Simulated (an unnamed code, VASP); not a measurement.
# NaTaO3: VASP beside the unnamed code

Aim: how closely do two programs agree when they are given the same cell, functional and k mesh? The cell is taken from a series of runs on this material, whose earlier steps may have relaxed, scaled, displaced or heated it; both programs get it as it stands.

Method: plane waves, with VASP 6.6.1 beside it; PBEsol, in the unnamed code.

## 1. The structure

Symmetry: Pnma, No. 62, orthorhombic system. The conventional cell has a = 5.521 Å, b = 7.789 Å, c = 5.477 Å, α = 90.00°, β = 90.00°, γ = 90.00°. Nearest to Na lie 9 O at 2.42 to 2.94 Å. Nearest to Ta lie 6 O at 1.98 Å. Nearest to O lie 2 Ta at 1.98 Å and 3 Na at 2.42 to 2.94 Å. O has 2 Ta at 1.98 Å and 3 Na at 2.43 to 2.74 Å nearest. Farther neighbours and most contacts between anions are not listed.

## 2. VASP: single point, PBEsol

With cell and atoms fixed, the geometry can't cause a difference; cores, projectors, grids and the points listed under the comparison can.

Lines of VASP's logs that name or quote its potential files are left out.

INCAR

```
SYSTEM = NaTaO3
PREC = Accurate
ENCUT = 520
EDIFF = 1E-06
NELM = 120
ISMEAR = -1
SIGMA = 0.02
LREAL = .FALSE.
ALGO = Normal
GGA = PS
NBANDS = 92
LASPH = .TRUE.
LORBIT = 11
LWAVE = .FALSE.
LCHARG = .FALSE.
ISIF = 2
GGA_COMPAT = .FALSE.
EFERMI = MIDGAP
KPAR = 4
```

POSCAR

```
NaTaO3
1.0
    5.5212000000      0.0000000000      0.0000000000
    0.0000000000      7.7890000000      0.0000000000
    0.0000000000      0.0000000000      5.4768000000
Na Ta O
4 4 12
Direct
    0.5180000000      0.2500000000      0.0023000000
    0.4820000000      0.7500000000      0.9977000000
    0.9820000000      0.7500000000      0.5023000000
    0.0180000000      0.2500000000      0.4977000000
    1.0000000000      1.0000000000      0.0000000000
    1.0000000000      0.5000000000      0.0000000000
    0.5000000000      1.0000000000      0.5000000000
    0.5000000000      0.5000000000      0.5000000000
    0.9899000000      0.2500000000      0.9384000000
    0.0101000000      0.7500000000      0.0616000000
    0.5101000000      0.7500000000      0.4384000000
    0.4899000000      0.2500000000      0.5616000000
    0.2845000000      0.0310000000      0.2143000000
    0.7155000000      0.5310000000      0.7857000000
    0.2155000000      0.9690000000      0.7143000000
    0.7845000000      0.4690000000      0.2857000000
    0.7155000000      0.9690000000      0.7857000000
    0.2845000000      0.4690000000      0.2143000000
    0.7845000000      0.0310000000      0.2857000000
    0.2155000000      0.5310000000      0.7143000000
```

KPOINTS

```
Automatic mesh
0
Gamma
4 4 4
0 0 0
```

The projector-augmented-wave data sets are Na_pv, Ta_pv and O (PBE family, release 64).

Launch:

```sh
$ mpirun -np 4 vasp_std
```

Numbers of over 12 decimals in the logs are rounded to 6 here.

Output:

```text
[banner, memory and clock lines left out]
running    4 mpi-ranks, on    1 nodes
 distrk:  each k-point on    1 cores,    4 groups
 distr:  one band on    1 cores,    1 groups

 POSCAR found type information on POSCAR NaTaO
 POSCAR found :  3 types and      20 ions
|                                                                             |
|               ----> ADVICE to this user running VASP <----                  |
|                                                                             |
|     You have a (more or less) 'large supercell' and for larger cells it     |
|     might be more efficient to use real-space projection operators.         |
|     Therefore, try LREAL= Auto in the INCAR file.                           |
|     Mind: For very accurate calculation, you might also keep the            |
|     reciprocal projection scheme (i.e. LREAL=.FALSE.).                      |
|                                                                             |

|                                                                             |
|               ----> ADVICE to this user running VASP <----                  |
|                                                                             |
|     You enforced a specific xc type in the INCAR file but a different       |
|     [... a line on the potential file left out ...]
|     I HOPE YOU KNOW WHAT YOU ARE DOING!                                     |
|                                                                             |

 LDA part: xc-table for (Slater+PW92), standard interpolation
 POSCAR, INCAR and KPOINTS ok, starting setup
 FFT: planning ... GRIDC
 FFT: planning ... GRID_SOFT
 FFT: planning ... GRID
 WAVECAR not read
 entering main loop
       N       E                     dE             d eps       ncg     rms          rms(c)
DAV:   1     0.185989600984E+04    0.18599E+04   -0.72785E+04  4968   0.179E+03
DAV:   2     0.810340302985E+02   -0.17789E+04   -0.16766E+04  5360   0.511E+02
DAV:   3    -0.187122639279E+03   -0.26816E+03   -0.25939E+03  5472   0.199E+02
DAV:   4    -0.201609712663E+03   -0.14487E+02   -0.14233E+02  5944   0.493E+01
DAV:   5    -0.202121075501E+03   -0.51136E+00   -0.50877E+00  5776   0.947E+00    0.704E+01
DAV:   6    -0.172562386903E+03    0.29559E+02   -0.12433E+02  6376   0.507E+01    0.269E+01
DAV:   7    -0.172287861891E+03    0.27453E+00   -0.90204E+00  6080   0.118E+01    0.165E+01
DAV:   8    -0.172092214726E+03    0.19565E+00   -0.10491E+00  5672   0.494E+00    0.337E+00
DAV:   9    -0.172058779767E+03    0.33435E-01   -0.10755E-01  5632   0.150E+00    0.547E-01
DAV:  10    -0.172054587426E+03    0.41923E-02   -0.44009E-02  5928   0.781E-01    0.276E-01
DAV:  11    -0.172054384973E+03    0.20245E-03   -0.18056E-03  6008   0.181E-01    0.608E-02
DAV:  12    -0.172054389128E+03   -0.41547E-05   -0.21607E-04  6136   0.648E-02    0.368E-02
DAV:  13    -0.172054392147E+03   -0.30192E-05   -0.26582E-05  6408   0.220E-02    0.763E-03
DAV:  14    -0.172054391950E+03    0.19735E-06   -0.52242E-06  4816   0.962E-03
   1 F= -.17205439E+03 E0= -.17205439E+03  d E =0.000000E+00
```

From OUTCAR (step 2):

```text
ion  position               nearest neighbor table
   1  0.518  0.250  0.002-
   2  0.482  0.750  0.998-
   3  0.982  0.750  0.502-
   4  0.018  0.250  0.498-
   5  0.000  0.000  0.000-  13 1.98  17 1.98   9 1.98  10 1.98  15 1.98  19 1.98
   6  0.000  0.500  0.000-  14 1.98  18 1.98   9 1.98  10 1.98  16 1.98  20 1.98
   7  0.500  0.000  0.500-  15 1.98  19 1.98  11 1.98  12 1.98  17 1.98  13 1.98
   8  0.500  0.500  0.500-  16 1.98  20 1.98  11 1.98  12 1.98  18 1.98  14 1.98
   9  0.990  0.250  0.938-   5 1.98   6 1.98
  10  0.010  0.750  0.062-   5 1.98   6 1.98
  11  0.510  0.750  0.438-   7 1.98   8 1.98
  12  0.490  0.250  0.562-   7 1.98   8 1.98
  13  0.285  0.031  0.214-   5 1.98   7 1.98
  14  0.715  0.531  0.786-   6 1.98   8 1.98
  15  0.215  0.969  0.714-   7 1.98   5 1.98
  16  0.785  0.469  0.286-   8 1.98   6 1.98
  17  0.715  0.969  0.786-   5 1.98   7 1.98
  18  0.285  0.469  0.214-   6 1.98   8 1.98
  19  0.785  0.031  0.286-   7 1.98   5 1.98
  20  0.215  0.531  0.714-   8 1.98   6 1.98

  LATTYP: Found a simple orthorhombic cell.
 ALAT       =     5.4768000000
 B/A-ratio  =     1.0081069238
 C/A-ratio  =     1.4221808355

 Subroutine GETGRP returns: Found  8 space group operations
 (whereof  2 operations were pure point group operations)

The static configuration has the point symmetry S_2 .
 The point group associated with its full space group is D_2h.

 Found     27 irreducible k-points:

   k-points           NKPTS =     27   k-points in BZ     NKDIM =     27   number of bands    NBANDS=     92

   dimension x,y,z NGX =    42 NGY =   60 NGZ =   42
   dimension x,y,z NGXF=    84 NGYF=  120 NGZF=   84

   ENCUT  =  520.0 eV  38.22 Ry    6.18 a.u.  10.27 14.48 10.18*2*pi/ulx,y,z

   NELECT =     144.0000    total number of electrons

 k-points in reciprocal lattice and weights: Automatic mesh
   0.00000000  0.00000000  0.00000000       0.016
   0.25000000  0.00000000  0.00000000       0.031
   0.50000000  0.00000000  0.00000000       0.016
   0.00000000  0.25000000  0.00000000       0.031
   0.25000000  0.25000000  0.00000000       0.062
   0.50000000  0.25000000  0.00000000       0.031
   0.00000000  0.50000000  0.00000000       0.016
   0.25000000  0.50000000  0.00000000       0.031
   0.50000000  0.50000000  0.00000000       0.016
[...]
0.25000000  0.50000000  0.50000000       0.031
   0.50000000  0.50000000  0.50000000       0.016

 average (electrostatic) potential at core
       1 -44.9674       2 -44.9674       3 -44.9674       4 -44.9674       5 -40.1065
       6 -40.1065       7 -40.1065       8 -40.1065       9 -71.6821      10 -71.6821
      11 -71.6821      12 -71.6821      13 -71.6731      14 -71.6731      15 -71.6731
      16 -71.6731      17 -71.6731      18 -71.6731      19 -71.6731      20 -71.6731

 E-fermi :   3.0014

 k-point     1 :       0.0000    0.0000    0.0000
  band No.  band energies     occupation
    ...
     68       1.2388      2.00000
     69       1.5079      2.00000
     70       1.5630      2.00000
     71       1.6313      2.00000
     72       1.7004      2.00000
     73       4.3024      0.00000
     74       4.3036      0.00000
     75       4.3914      0.00000
     76       4.4655      0.00000
     77       6.6732      0.00000
    ...

 k-point     2 :       0.2500    0.0000    0.0000
  band No.  band energies     occupation
    ...
     68       0.9597      2.00000
     69       1.4831      2.00000
     70       1.5121      2.00000
     71       1.5449      2.00000
     72       1.6118      2.00000
     73       4.7576      0.00000
     74       4.8267      0.00000
     75       5.1829      0.00000
     76       5.2371      0.00000
     77       6.5499      0.00000
    ...

 k-point     3 :       0.5000    0.0000    0.0000
  band No.  band energies     occupation
    ...
     68       1.1829      2.00000
     69       1.2537      2.00000
     70       1.2537      2.00000
     71       1.2766      2.00000
     72       1.2766      2.00000
     73       5.6988      0.00000
     74       5.6988      0.00000
     75       5.8451      0.00000
     76       5.8451      0.00000
     77       6.5247      0.00000
    ...

  Total        1.9612568      1.9092941      1.6273948      0.0000000      0.0000000     -0.0000000
  in kB       13.3414481     12.9879723     11.0703523      0.0000000      0.0000000     -0.0000000
  external PRESSURE =      12.4665909 kB  Pullay stress =       0.0000000 kB

  energy-cutoff  :      520.00
  volume of cell :      235.53
      direct lattice vectors                 reciprocal lattice vectors
     5.521200000  0.000000000  0.000000000     0.181120046  0.000000000  0.000000000
     0.000000000  7.789000000  0.000000000     0.000000000  0.128386186  0.000000000
     0.000000000  0.000000000  5.476800000     0.000000000  0.000000000  0.182588373

 POSITION                                       TOTAL-FORCE (eV/Angst)
 -----------------------------------------------------------------------------------
      2.85998      1.94725      0.01260         0.012708     -0.000000      0.000208
      2.66122      5.84175      5.46420        -0.012708     -0.000000     -0.000208
      5.42182      5.84175      2.75100        -0.012708     -0.000000      0.000208
      0.09938      1.94725      2.72580         0.012708     -0.000000     -0.000208
      0.00000      0.00000      0.00000         0.000000     -0.000000     -0.000000
      0.00000      3.89450      0.00000         0.000000     -0.000000     -0.000000
      2.76060      0.00000      2.73840         0.000000     -0.000000     -0.000000
      2.76060      3.89450      2.73840         0.000000     -0.000000     -0.000000
      5.46544      1.94725      5.13943        -0.035424     -0.000000     -0.043345
      0.05576      5.84175      0.33737         0.035424     -0.000000      0.043345
      2.81636      5.84175      2.40103         0.035424     -0.000000     -0.043345
      2.70484      1.94725      3.07577        -0.035424     -0.000000      0.043345
      1.57078      0.24146      1.17368         0.072200      0.055101      0.009586
      3.95042      4.13596      4.30312        -0.072200      0.055101     -0.009586
      1.18982      7.54754      3.91208        -0.072200     -0.055101      0.009586
      4.33138      3.65304      1.56472         0.072200     -0.055101     -0.009586
      3.95042      7.54754      4.30312        -0.072200     -0.055101     -0.009586
      1.57078      3.65304      1.17368         0.072200     -0.055101      0.009586
      4.33138      0.24146      1.56472         0.072200      0.055101     -0.009586
      1.18982      4.13596      3.91208        -0.072200      0.055101      0.009586
 -----------------------------------------------------------------------------------
    total drift:                                0.000000      0.000000     -0.000000

  FREE ENERGIE OF THE ION-ELECTRON SYSTEM (eV)
  ---------------------------------------------------
  free  energy   TOTEN  =      -172.0543919497 eV

  energy  without entropy=     -172.0543919497  energy(sigma->0) =     -172.05439195

 total charge
# of ion       s       p       d       tot
------------------------------------------
    1        0.042   5.986   0.000   6.028
    2        0.042   5.986   0.000   6.028
    3        0.042   5.986   0.000   6.028
    4        0.042   5.986   0.000   6.028
    5        0.360   6.381   2.101   8.842
    6        0.360   6.381   2.101   8.842
    7        0.360   6.381   2.101   8.842
    8        0.360   6.381   2.101   8.842
    9        1.559   3.514   0.000   5.073
   10        1.559   3.514   0.000   5.073
   11        1.559   3.514   0.000   5.073
   12        1.559   3.514   0.000   5.073
   13        1.559   3.512   0.000   5.071
   14        1.559   3.512   0.000   5.071
   15        1.559   3.512   0.000   5.071
   16        1.559   3.512   0.000   5.071
   17        1.559   3.512   0.000   5.071
   18        1.559   3.512   0.000   5.071
   19        1.559   3.512   0.000   5.071
   20        1.559   3.512   0.000   5.071
--------------------------------------------------
tot         20.317  91.620   8.405 120.342

[... 3 further parts left out ...]
```

The PAW data sets were made with PBE, which is usual practice but a small mismatch for other functionals.

(Continued in part 2 of 2.)

[Lines on the potential files, build, host, timing and source positions are cut from VASP's logs without a mark.]

[Logs are printed without paths, hosts, clocks, repeated set-up lines and the standing remarks that a program may print on its own settings, such as how far it seeks lower states.]

[Hosts, paths, dates, database ids (printed as entryN), source tags and the programs' standing remarks are cut or masked in the printed files.]

[VASP runs that did not converge can be left out without a line of their own.]
